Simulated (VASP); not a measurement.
# ZrTiGe2: pressure against volume scale, fitted and tested on a withheld row

System: ZrTiGe2, 1 Zr, 2 Ge and 1 Ti in the cell, space group R-3m. It takes the structure of a Materials Project entry for ZrTiC2 (space group 166 there), with some of its atoms replaced by other elements, volume scaled by an estimate. From the study “A VASP study of ZrTiGe2 (vdW-DF2): structure first, properties next”.

Method: vdW-DF2; plane waves and PAW (Zr_sv, Ge_d, Ti_sv); invented cell (VASP 6.6.1). Settings shared by all rows: PAW datasets (Zr_sv, Ge_d, Ti_sv), PAW release PBE 64, 7×7×7 k-mesh, ENCUT 410 eV, ISMEAR 0, SIGMA 0.05 eV. The k-sampling is coarse for a metal, so the Fermi level, pressures and the shape of the cell carry errors. All values are for a static lattice at zero temperature.

Computed values, one withheld:

```csv
volume scale,pressure (GPa)
0.94,6.55
0.96,4.16
0.98,2.00
1,0.05
1.02,?
1.04,-3.29
1.06,-4.71
```

Q: Fit the rows given and predict the pressure at volume scale = 1.02.

**Law.** The bulk modulus is B = −dP/d ln V, and it changes with volume, so the pressure is fitted as a parabola in u = ln(V/1). In symbols, P = c0 + c1 u + c2 u², with pressure in GPa.

**Fit.** Least squares on 6 rows gives c0 = 0.046796, c1 = -92.9302 and c2 = 195.431.

```csv
volume scale,u,computed,fit,computed − fit
0.94,-0.061875,6.55,6.545,0.005
0.96,-0.040822,4.16,4.166,-0.006
0.98,-0.020203,2.00,2.004,-0.004
1,0,0.05,0.047,0.003
1.04,0.039221,-3.29,-3.297,0.007
1.06,0.058269,-4.71,-4.705,-0.005
```

At V = 1, where u = 0, the slope gives B = −dP/d ln V = 92.9 GPa. The fit crosses zero pressure at u = 5.0e-4, V = 1.001.

Shape and fractional positions are held, so this modulus can lie above that of a cell free to relax.

**Prediction.** At volume scale = 1.02, u = 0.019803, so the law predicts -1.717 GPa. The computed value is -1.72 GPa, within one unit of its last digit of the prediction. The row lies between fitted rows, so this is an interpolation. The miss is of the size of the rounding of the printed values.

Wall times in the study that this comes from, which may hold more runs than are used here (VASP, SCF, vdW-DF2, ZrTiGe2, 4 atoms, k-mesh 7×7×7, cutoff 410 eV): 7 runs, 2.9 to 3.2 min each, on 2 MPI ranks of AMD EPYC 9R45 (Zen 5), shared host.

[Lines on the potential files, build, host, timing and source positions are cut from VASP's logs without a mark.]

[Logs are printed without paths, hosts, clocks, repeated set-up lines and the standing remarks that a program may print on its own settings, such as how far it seeks lower states.]

[Hosts, paths, dates, database ids (printed as entryN), source tags and the programs' standing remarks are cut or masked in the printed files.]

[A measured line is paired with the nearest computed mode of its activity, which favours agreement.]

[In band tables of VASP the shares of atoms and orbitals are scaled to a sum of 1 inside the atoms' spheres.]
